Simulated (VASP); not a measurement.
# Si32Cl (a cell with a defect) in VASP: settings compared

The runs below take Si32Cl (a cell with a defect) through single point, with PBE, LDA, r2SCAN.

Everything below comes from runs of VASP 6.6.1. Logs are shortened: lines on timing, memory, paths and dates and some standing lists are left out, and cuts for length are marked.

**1. The cell of the first run**

The cell holds a defect, 33 atoms: a = 9.474 Å, b = 9.474 Å, c = 9.474 Å, α = 109.47°, β = 109.47°, γ = 109.47°.

**2. Single point, PBE**

Input file INCAR:

```
SYSTEM = Si32Cl
  ALGO = Normal
  EDIFF = 1E-6
  ENCUT = 400
  GGA = PE
  GGA_COMPAT = .FALSE.
  ISIF = 2
  ISMEAR = -1
  LASPH = .TRUE.
  LCHARG = .TRUE.
  LELF = .TRUE.
  LREAL = Auto
  LVHAR = .TRUE.
  LWAVE = .FALSE.
  NBANDS = 90
  NELECT = 136.0
  NELM = 120
  PREC = Accurate
  SIGMA = 0.01
```

Input file KPOINTS:

```
k-points
0
G
  1 1 1
  0 0 0
```

Input file POSCAR:

```
Si32Cl
1.0
   -5.4697269702      5.4697269702      5.4697269702
    5.4697269702     -5.4697269702      5.4697269702
    5.4697269702      5.4697269702     -5.4697269702
Si Cl
32 1
Direct
   -0.0019731326     -0.0006861307      0.2473714748
    0.0028786105      0.2487542067      0.0033710212
    0.0028312554      0.5018271790      0.7494421941
   -0.0020594636      0.7461326212      0.5005863034
    0.2469578635     -0.0003762139     -0.0017014961
    0.2507857427      0.2526257318      0.7536610518
    0.2474066422      0.4970357029      0.5005238307
    0.2400601649      0.7389906842      0.2402952209
    0.5003212836     -0.0007826037      0.7605509589
    0.5002470176      0.2591304912      0.5006506525
    0.5005173937      0.4968820769      0.2470758826
    0.5003249017      0.7462937973     -0.0017672652
    0.7598909438     -0.0008195142      0.5005223571
    0.7537274766      0.2528973256      0.2515493452
    0.7490587772      0.5017211284      0.0025042775
    0.7537522132      0.7502872575      0.7538918019
    0.0079193827     -0.0007556790      0.5004191709
    0.0004541169      0.2493777056      0.2508527879
   -0.0081004146      0.4911988974     -0.0078900351
    0.0004681497      0.7495223992      0.7506415627
    0.2428855981     -0.0007784904      0.2431658894
    0.2503046320      0.2496035626      0.0005624943
    0.2505102560      0.4995939560      0.7505226815
    0.2427931474      0.7417256744      0.5005419037
    0.5003031299     -0.0003696605      0.0087555332
    0.4997721785      0.2565694402      0.7579352026
    0.5006344981      0.5074115907      0.5004783733
    0.5001647794      0.7416219845      0.2428791441
    0.7581412366     -0.0004761573      0.7584214387
    0.7578035423      0.2567921329      0.5005285346
    0.7505840956      0.4994898883      0.2503802019
    0.7503296645      0.7495667324      0.0004833832
    0.5003948936     -0.0010594673      0.5007073417
```

Potentials or basis: VASP PAW PBE potentials, release 64 (Si, Cl).

Run with:

```console
$ cat potpaw_PBE.64/Si/POTCAR potpaw_PBE.64/Cl/POTCAR > POTCAR
$ mpirun -np 1 vasp_gam > vasp.out
```

OUTCAR:

```text
SYSTEM = Si32Cl
   EDIFF = 1E-6
   ENCUT = 400
   GGA = PE
   ISIF = 2
   ISMEAR = -1
   LASPH = .TRUE.
   LREAL = Auto
   NELECT = 136.0
   NELM = 120
   PREC = Accurate

 ion  position               nearest neighbor table
   1  0.998  0.999  0.247-  21 2.33  18 2.35  32 2.35  17 2.37
   2  0.003  0.249  0.003-  29 2.33  18 2.35  22 2.35  19 2.37
   3  0.003  0.502  0.749-  30 2.33  23 2.35  20 2.35  19 2.37
   4  0.998  0.746  0.501-  24 2.33  31 2.35  20 2.35  17 2.37
   5  0.247  1.000  0.998-  21 2.33  20 2.35  22 2.35  25 2.37
   6  0.251  0.253  0.754-  26 2.33  22 2.35  23 2.35  17 2.37
   7  0.247  0.497  0.501-  24 2.33  18 2.35  23 2.35  27 2.37
   8  0.240  0.739  0.240-  19 2.35  21 2.45  28 2.45  24 2.45  33 2.47
   9  0.500  0.999  0.761-  25 2.35  24 2.45  26 2.45  29 2.45  33 2.46
  10  0.500  0.259  0.501-  27 2.35  21 2.45  26 2.45  30 2.45  33 2.47
  11  0.501  0.497  0.247-  28 2.33  22 2.35  31 2.35  27 2.37
  12  0.500  0.746  0.998-  28 2.33  23 2.35  32 2.35  25 2.37
  13  0.760  0.999  0.501-  17 2.35  30 2.45  28 2.45  29 2.45  33 2.46
  14  0.754  0.253  0.252-  30 2.33  31 2.35  18 2.35  25 2.37
  15  0.749  0.502  0.003-  26 2.33  32 2.35  31 2.35  19 2.37
  16  0.754  0.750  0.754-  29 2.33  32 2.35  20 2.35  27 2.37
  17  0.008  0.999  0.500-  13 2.35   1 2.37   4 2.37   6 2.37
  18  0.000  0.249  0.251-   2 2.35   7 2.35   1 2.35  14 2.35
  19  0.992  0.491  0.992-   8 2.35  15 2.37   3 2.37   2 2.37
  20  0.000  0.750  0.751-  16 2.35   4 2.35   3 2.35   5 2.35
  21  0.243  0.999  0.243-   1 2.33   5 2.33  10 2.45   8 2.45  33 2.82
  22  0.250  0.250  0.001-  11 2.35   6 2.35   2 2.35   5 2.35
  23  0.251  0.500  0.751-   3 2.35  12 2.35   6 2.35   7 2.35
  24  0.243  0.742  0.501-   7 2.33   4 2.33   9 2.45   8 2.45  33 2.82
  25  0.500  1.000  0.009-   9 2.35  14 2.37  12 2.37   5 2.37
  26  0.500  0.257  0.758-   6 2.33  15 2.33  10 2.45   9 2.45  33 2.82
  27  0.501  0.507  0.500-  10 2.35   7 2.37  16 2.37  11 2.37
  28  0.500  0.742  0.243-  11 2.33  12 2.33  13 2.45   8 2.45  33 2.82
  29  0.758  1.000  0.758-  16 2.33   2 2.33  13 2.45   9 2.45  33 2.82
  30  0.758  0.257  0.501-  14 2.33   3 2.33  13 2.45  10 2.45  33 2.82
  31  0.751  0.499  0.250-  14 2.35   4 2.35  11 2.35  15 2.35
  32  0.750  0.750  0.000-  16 2.35  15 2.35   1 2.35  12 2.35
  33  0.500  0.999  0.501-  13 2.46   9 2.46   8 2.47  10 2.47  24 2.82  29 2.82  28 2.82  21 2.82
                            30 2.82  26 2.82

  LATTYP: Found a body centered cubic cell.
 ALAT       =    10.9394539404

  Lattice vectors:

 A1 = (  -5.4697269702,   5.4697269702,   5.4697269702)
 A2 = (   5.4697269702,  -5.4697269702,   5.4697269702)
 A3 = (   5.4697269702,   5.4697269702,  -5.4697269702)

Analysis of symmetry for initial positions (statically):
=====================================================================
 Subroutine PRICEL returns:
 Original cell was already a primitive cell.

 Routine SETGRP: Setting up the symmetry group for a
 body centered cubic supercell.

 Subroutine GETGRP returns: Found  1 space group operations
 (whereof  1 operations were pure point group operations)
 out of a pool of 48 trial point group operations.

The static configuration has the point symmetry C_1 .

Analysis of symmetry for dynamics (positions and initial velocities):
=====================================================================
 Subroutine PRICEL returns:
 Original cell was already a primitive cell.

 Routine SETGRP: Setting up the symmetry group for a
 body centered cubic supercell.

 Subroutine GETGRP returns: Found  1 space group operations
 (whereof  1 operations were pure point group operations)
 out of a pool of 48 trial point group operations.

The dynamic configuration has the point symmetry C_1 .

 Subroutine INISYM returns: Found  1 space group operations
 (whereof  1 operations are pure point group operations),
 and found     1 'primitive' translations

----------------------------------------------------------------------------------------

                                     Primitive cell

  volume of cell :     654.5713

  direct lattice vectors                    reciprocal lattice vectors
    -5.469726970  5.469726970  5.469726970     0.000000000  0.091412241  0.091412241
     5.469726970 -5.469726970  5.469726970     0.091412241  0.000000000  0.091412241
     5.469726970  5.469726970 -5.469726970     0.091412241  0.091412241  0.000000000

  length of vectors
     9.473845016  9.473845016  9.473845016     0.129276431  0.129276431  0.129276431

  position of ions in fractional coordinates (direct lattice)
     0.998026867  0.999313869  0.247371475
     0.002878610  0.248754207  0.003371021
     0.002831255  0.501827179  0.749442194
     0.997940536  0.746132621  0.500586303
     0.246957864  0.999623786  0.998298504
     0.250785743  0.252625732  0.753661052
[... 25 lines left out ...]
     0.750329665  0.749566732  0.000483383
     0.500394894  0.998940533  0.500707342

  ion indices of the primitive-cell ions
   primitive index   ion index
                 1           1
                 2           2
                 3           3
                 4           4
                 5           5
                 6           6
[... 25 lines left out ...]
                32          32
                33          33

----------------------------------------------------------------------------------------

 KPOINTS: k-points

Automatic generation of k-mesh.
 Grid dimensions read from file:
 generate k-points for:    1    1    1

 Generating k-lattice:

  Cartesian coordinates                     Fractional coordinates (reciprocal lattice)
     0.000000000  0.091412241  0.091412241     1.000000000  0.000000000  0.000000000
     0.091412241  0.000000000  0.091412241     0.000000000  1.000000000  0.000000000
     0.091412241  0.091412241  0.000000000     0.000000000  0.000000000  1.000000000

  Length of vectors
     0.129276431  0.129276431  0.129276431

  Shift w.r.t. Gamma in fractional coordinates (k-lattice)
     0.000000000  0.000000000  0.000000000

 Subroutine IBZKPT returns following result:
 ===========================================

 Found      1 irreducible k-points:

 Following reciprocal coordinates:
            Coordinates               Weight
  0.000000  0.000000  0.000000      1.000000
   k-points           NKPTS =      1   k-points in BZ     NKDIM =      1   number of bands    NBANDS=     90
   number of dos      NEDOS =    301   number of ions     NIONS =     33
   total plane-waves  NPLWV = 262144
   dimension x,y,z NGX =    64 NGY =   64 NGZ =   64
   dimension x,y,z NGXF=   128 NGYF=  128 NGZF=  128
   ions per type =              32   1
   NGX,Y,Z   is equivalent  to a cutoff of  11.23, 11.23, 11.23 a.u.
   NGXF,Y,Z  is equivalent  to a cutoff of  22.46, 22.46, 22.46 a.u.
 SYSTEM =  Si32Cl
   PREC   = accura    normal or accurate (medium, high low for compatibility)
   ISTART =      0    job   : 0-new  1-cont  2-samecut
   ICHARG =      2    charge: 1-file 2-atom 10-const
   ISPIN  =      1    spin polarized calculation?
   LNONCOLLINEAR =      F non collinear calculations
   LSORBIT =      F    spin-orbit coupling
   LASPH  =      T    aspherical Exc in radial PAW
   ENCUT  =  400.0 eV  29.40 Ry    5.42 a.u.  15.45 15.45 15.45*2*pi/ulx,y,z
   NELM   =    120;   NELMIN=  2; NELMDL= -5     # of ELM steps
   EDIFF  = 0.1E-05   stopping-criterion for ELM
   LREAL  =      T    real-space projection
   EDIFFG = 0.1E-04   stopping-criterion for IOM
   NSW    =      0    number of steps for IOM
   IBRION =     -1    ionic relax: 0-MD 1-quasi-New 2-CG
   NFREE  =      0    steps in history (QN), initial steepest desc. (CG)
   ISIF   =      2    stress and relaxation
   ISYM   =      2    0-nonsym 1-usesym 2-fastsym
   POTIM  = 0.5000    time-step for ionic-motion
   TEBEG  =    0.0;   TEEND  =   0.0 temperature during run
   PSTRESS=    0.0 pullay stress
   NELECT =     136.0000    total number of electrons
   NUPDOWN=      -1.0000    fix difference up-down
   EMIN   =  10.00;   EMAX   =-10.00  energy-range for DOS
   EFERMI =   0.00;   METHOD = LEGACY
   ISMEAR =    -1;   SIGMA  =   0.01  broadening in eV -4-tet -1-fermi 0-gaus
   EFERMI_NEDOS =   21; number of points for ismear=-14 and -15
   IALGO  =     38    algorithm
   IMIX   =      4    mixing-type and parameters
     AMIX     =   0.40;   BMIX     =  1.00
     AMIX_MAG =   1.60;   BMIX_MAG =  1.00
  volume/ion in A,a.u.               =      19.84       133.86
  Fermi-wavevector in a.u.,A,eV,Ry     =   0.969621  1.832319 12.791728  0.940165
  Thomas-Fermi vector in A             =   2.099689
   LORBIT       =      0    0 simple, 1 ext, 2 COOP (PROOUT), +10 PAW based schemes
   GGA     = PE    functional components
   LHFCALC =     F    Hartree Fock is set to
   AEXX    =    0.0000 exact exchange contribution
   IVDW    =     0    specifies the selected vdW correction
   LEPSILON=     F    determine dielectric tensor
   LRPA    =     F    only Hartree local field effects (RPA)
 non-spin polarized calculation
  energy-cutoff  :      400.00
  volume of cell :      654.57
 maximum number of plane-waves:      5997
 NGX is ok and might be reduce to    64
   NGX = 31   NGY = 31   NGZ = 31

 number of electron     135.9999990 magnetization

 Free energy of the ion-electron system (eV)
  ---------------------------------------------------
  ext. energy  EPLUGINS =         0.00000000
  ---------------------------------------------------
  free energy    TOTEN  =      -162.07789731 eV

  energy without entropy =     -162.07789731  energy(sigma->0) =     -162.07789731

 E-fermi :   6.2085     XC(G=0):  -9.4578

 val. band max:        5.9083574209   @ k =   0.0000   0.0000   0.0000
 cond. band min:       6.5606827392   @ k =   0.0000   0.0000   0.0000
 fundamental gap:      0.6523253184
 Fermi energy:         6.2085028758

 k-point     1 :       0.0000    0.0000    0.0000
  band No.  band energies     occupation
      1     -11.3345      2.00000
      2      -5.8284      2.00000
      3      -4.2220      2.00000
      4      -4.2188      2.00000
      5      -4.2170      2.00000
      6      -4.0474      2.00000
[... 72 lines left out ...]
     79       8.2302      0.00000
     80       8.2617      0.00000
 [bands above 80 left out]

------------------------ aborting loop because EDIFF is reached ----------------------------------------

  FORCE on cell =-STRESS in cart. coord.  units (eV):
  Direction    XX          YY          ZZ          XY          YZ          ZX
  --------------------------------------------------------------------------------------
  -------------------------------------------------------------------------------------
  Total       24.5077440     24.5168965     24.5225610      0.0260166      0.0256486     -0.0565876
  in kB       59.9869777     60.0093800     60.0232448      0.0636801      0.0627793     -0.1385081
  external PRESSURE =      60.0065342 kB  Pullay stress =       0.0000000 kB

 VOLUME and BASIS-vectors are now :
 -----------------------------------------------------------------------------
  energy-cutoff  :      400.00
  volume of cell :      654.57
      direct lattice vectors                 reciprocal lattice vectors
    -5.469726970  5.469726970  5.469726970     0.000000000  0.091412241  0.091412241
     5.469726970 -5.469726970  5.469726970     0.091412241  0.000000000  0.091412241
     5.469726970  5.469726970 -5.469726970     0.091412241  0.091412241  0.000000000

 POSITION                                       TOTAL-FORCE (eV/Angst)
 -----------------------------------------------------------------------------------
      1.36009      1.34601      9.57185         0.139510      0.075012     -0.141778
      1.36331     -1.32643      1.35792         0.138402     -0.091229      0.142626
      6.82862      1.36987     -1.33890         0.144821      0.144443     -0.088593
      1.36075      4.11539      6.80153         0.140936     -0.139370      0.086771
      9.57730      1.34354      1.35804        -0.144815      0.085635      0.145116
      4.13238      4.11226     -1.36880        -0.081177     -0.141957     -0.141745
[... 25 lines left out ...]
     -0.00153      0.00682      8.20138         0.006254      0.005210     -0.011944
      5.46564      0.01182      5.46222         0.006709     -0.019734      0.000276
 -----------------------------------------------------------------------------------
    total drift:                               -0.005910      0.011290     -0.005250

  FREE ENERGIE OF THE ION-ELECTRON SYSTEM (eV)
  ---------------------------------------------------
  free  energy   TOTEN  =      -162.0778973118 eV

  energy  without entropy=     -162.0778973118  energy(sigma->0) =     -162.07789731
```

Wall time 3.3 min (1 thread of Intel Xeon 8259CL, shared host); peak memory 0.58 GiB.

What came out:

| Item | Value |
| --- | --- |
| Free energy | -162.0779 eV |
| Largest force | 0.369 eV/Å |

Forces in eV/Å, atoms in the order of the input:
```
Si   0.140  0.075 -0.142
Si   0.138 -0.091  0.143
Si   0.145  0.144 -0.089
Si   0.141 -0.139  0.087
Si  -0.145  0.086  0.145
Si  -0.081 -0.142 -0.142
Si  -0.136  0.138  0.070
Si   0.077  0.065  0.069
Si  -0.057 -0.064  0.064
Si  -0.066  0.065 -0.061
Si   0.084  0.147 -0.139
Si   0.081 -0.139  0.146
Si   0.059 -0.060 -0.052
Si  -0.149 -0.138 -0.088
Si  -0.080  0.147  0.141
Si  -0.145 -0.087 -0.135
Si  -0.209  0.217  0.212
Si   0.001  0.002  0.001
Si  -0.213 -0.204 -0.208
Si  -0.001  0.004 -0.007
Si  -0.003  0.260  0.003
Si  -0.001  0.003 -0.010
Si  -0.007  0.001  0.001
Si   0.003 -0.006  0.268
Si   0.209  0.206 -0.208
Si  -0.273  0.010  0.007
Si   0.201 -0.208  0.203
Si   0.269  0.005  0.002
Si  -0.001 -0.273 -0.002
Si   0.004 -0.003 -0.266
Si   0.002 -0.004 -0.001
Si   0.006  0.005 -0.012
Cl   0.007 -0.020  0.000
```

Levels at points of the mesh, in eV from the Fermi level:
```csv
k point,band 65,band 66,band 67,band 68,band 69,band 70,band 71,band 72
"(0.00, 0.00, 0.00)",-0.88,-0.30,-0.30,-0.30,0.35,0.35,0.36,0.39
```

Caveat: the k points lie up to 0.81 Å⁻¹ apart, too coarse for converged energies, forces and pressures; the cell carries a net charge on a neutralising background, which shifts energy and pressure; the cell is charged against a uniform background, so pressure and absolute levels hang on convention.

**3. Single point, PBE**

Input file INCAR:

```
SYSTEM = Si32Cl
PREC = Accurate ; ENCUT = 400
EDIFF = 1E-6 ; ISMEAR = 0
SIGMA = 0.01 ; LREAL = Auto
LASPH = .True. ; NELM = 120
ALGO = Normal ; ISIF = 2
LWAVE = .False. ; LCHARG = .False.
GGA = PE ; NELECT = 136.0
NBANDS = 90 ; GGA_COMPAT = .False.
```

Input file KPOINTS:

```
Automatic mesh
0
Gamma
  1 1 1
  0.25 0.25 0.25
```

POSCAR, as its differences from that of step 2:

```diff
@@ -2,5 +2,5 @@
 1.0
-   -5.4697269702      5.4697269702      5.4697269702
-    5.4697269702     -5.4697269702      5.4697269702
-    5.4697269702      5.4697269702     -5.4697269702
+   -5.4697269700      5.4697269700      5.4697269700
+    5.4697269700     -5.4697269700      5.4697269700
+    5.4697269700      5.4697269700     -5.4697269700
 Si Cl
```

Potentials or basis: VASP PAW PBE potentials, release 64 (Si, Cl).

Run with:

```console
$ cat potpaw_PBE.64/Si/POTCAR potpaw_PBE.64/Cl/POTCAR > POTCAR
$ mpirun -np 1 vasp_std > vasp.out
```

Run time: 3.9 min. Hardware: 1 thread of Intel Xeon 8259CL, shared host; peak memory 0.54 GiB.

Results (log left out):

| Quantity | Value |
| --- | --- |
| Free energy | -164.0287 eV |
| Largest force | 0.035 eV/Å |

Forces on the atoms (eV/Å):
```
Si  -0.001 -0.007  0.002
Si  -0.008 -0.010  0.001
Si   0.003 -0.001 -0.009
Si  -0.003  0.002  0.005
Si  -0.003  0.006  0.000
Si  -0.001  0.003  0.004
Si   0.006 -0.003 -0.012
Si  -0.003 -0.012 -0.010
Si   0.022  0.013 -0.014
Si   0.011 -0.015  0.022
Si   0.006  0.002  0.002
Si  -0.004  0.003  0.004
Si  -0.019  0.019  0.023
Si  -0.006  0.006 -0.006
Si   0.001  0.005 -0.004
Si  -0.001 -0.006  0.006
Si   0.005  0.002 -0.001
Si  -0.001 -0.002  0.003
Si   0.005  0.015  0.010
Si  -0.003  0.002 -0.004
Si  -0.002  0.010  0.003
Si  -0.003  0.004 -0.011
Si  -0.004  0.003 -0.003
Si   0.004 -0.008  0.017
Si  -0.010 -0.008  0.007
Si  -0.021  0.009  0.010
Si  -0.012  0.008 -0.016
Si   0.017  0.001  0.003
Si   0.000 -0.020 -0.003
Si   0.005 -0.005 -0.013
Si   0.004 -0.003 -0.005
Si   0.005  0.007 -0.013
Cl   0.007 -0.017  0.002
```

Levels at points of the mesh, in eV from the Fermi level:
| k point | band 65 | band 66 | band 67 | band 68 | band 69 | band 70 | band 71 | band 72 |
| --- | --- | --- | --- | --- | --- | --- | --- | --- |
| (0.25, 0.25, 0.25) | -0.44 | -0.05 | -0.05 | -0.05 | 1.68 | 1.68 | 1.68 | 1.78 |

Caveat: the k points lie up to 0.81 Å⁻¹ apart, too coarse for converged energies, forces and pressures; the cell carries a net charge on a neutralising background, which shifts energy and pressure; the cell is charged against a uniform background, so pressure and absolute levels hang on convention.

(Part 1 of 3 ends here.)
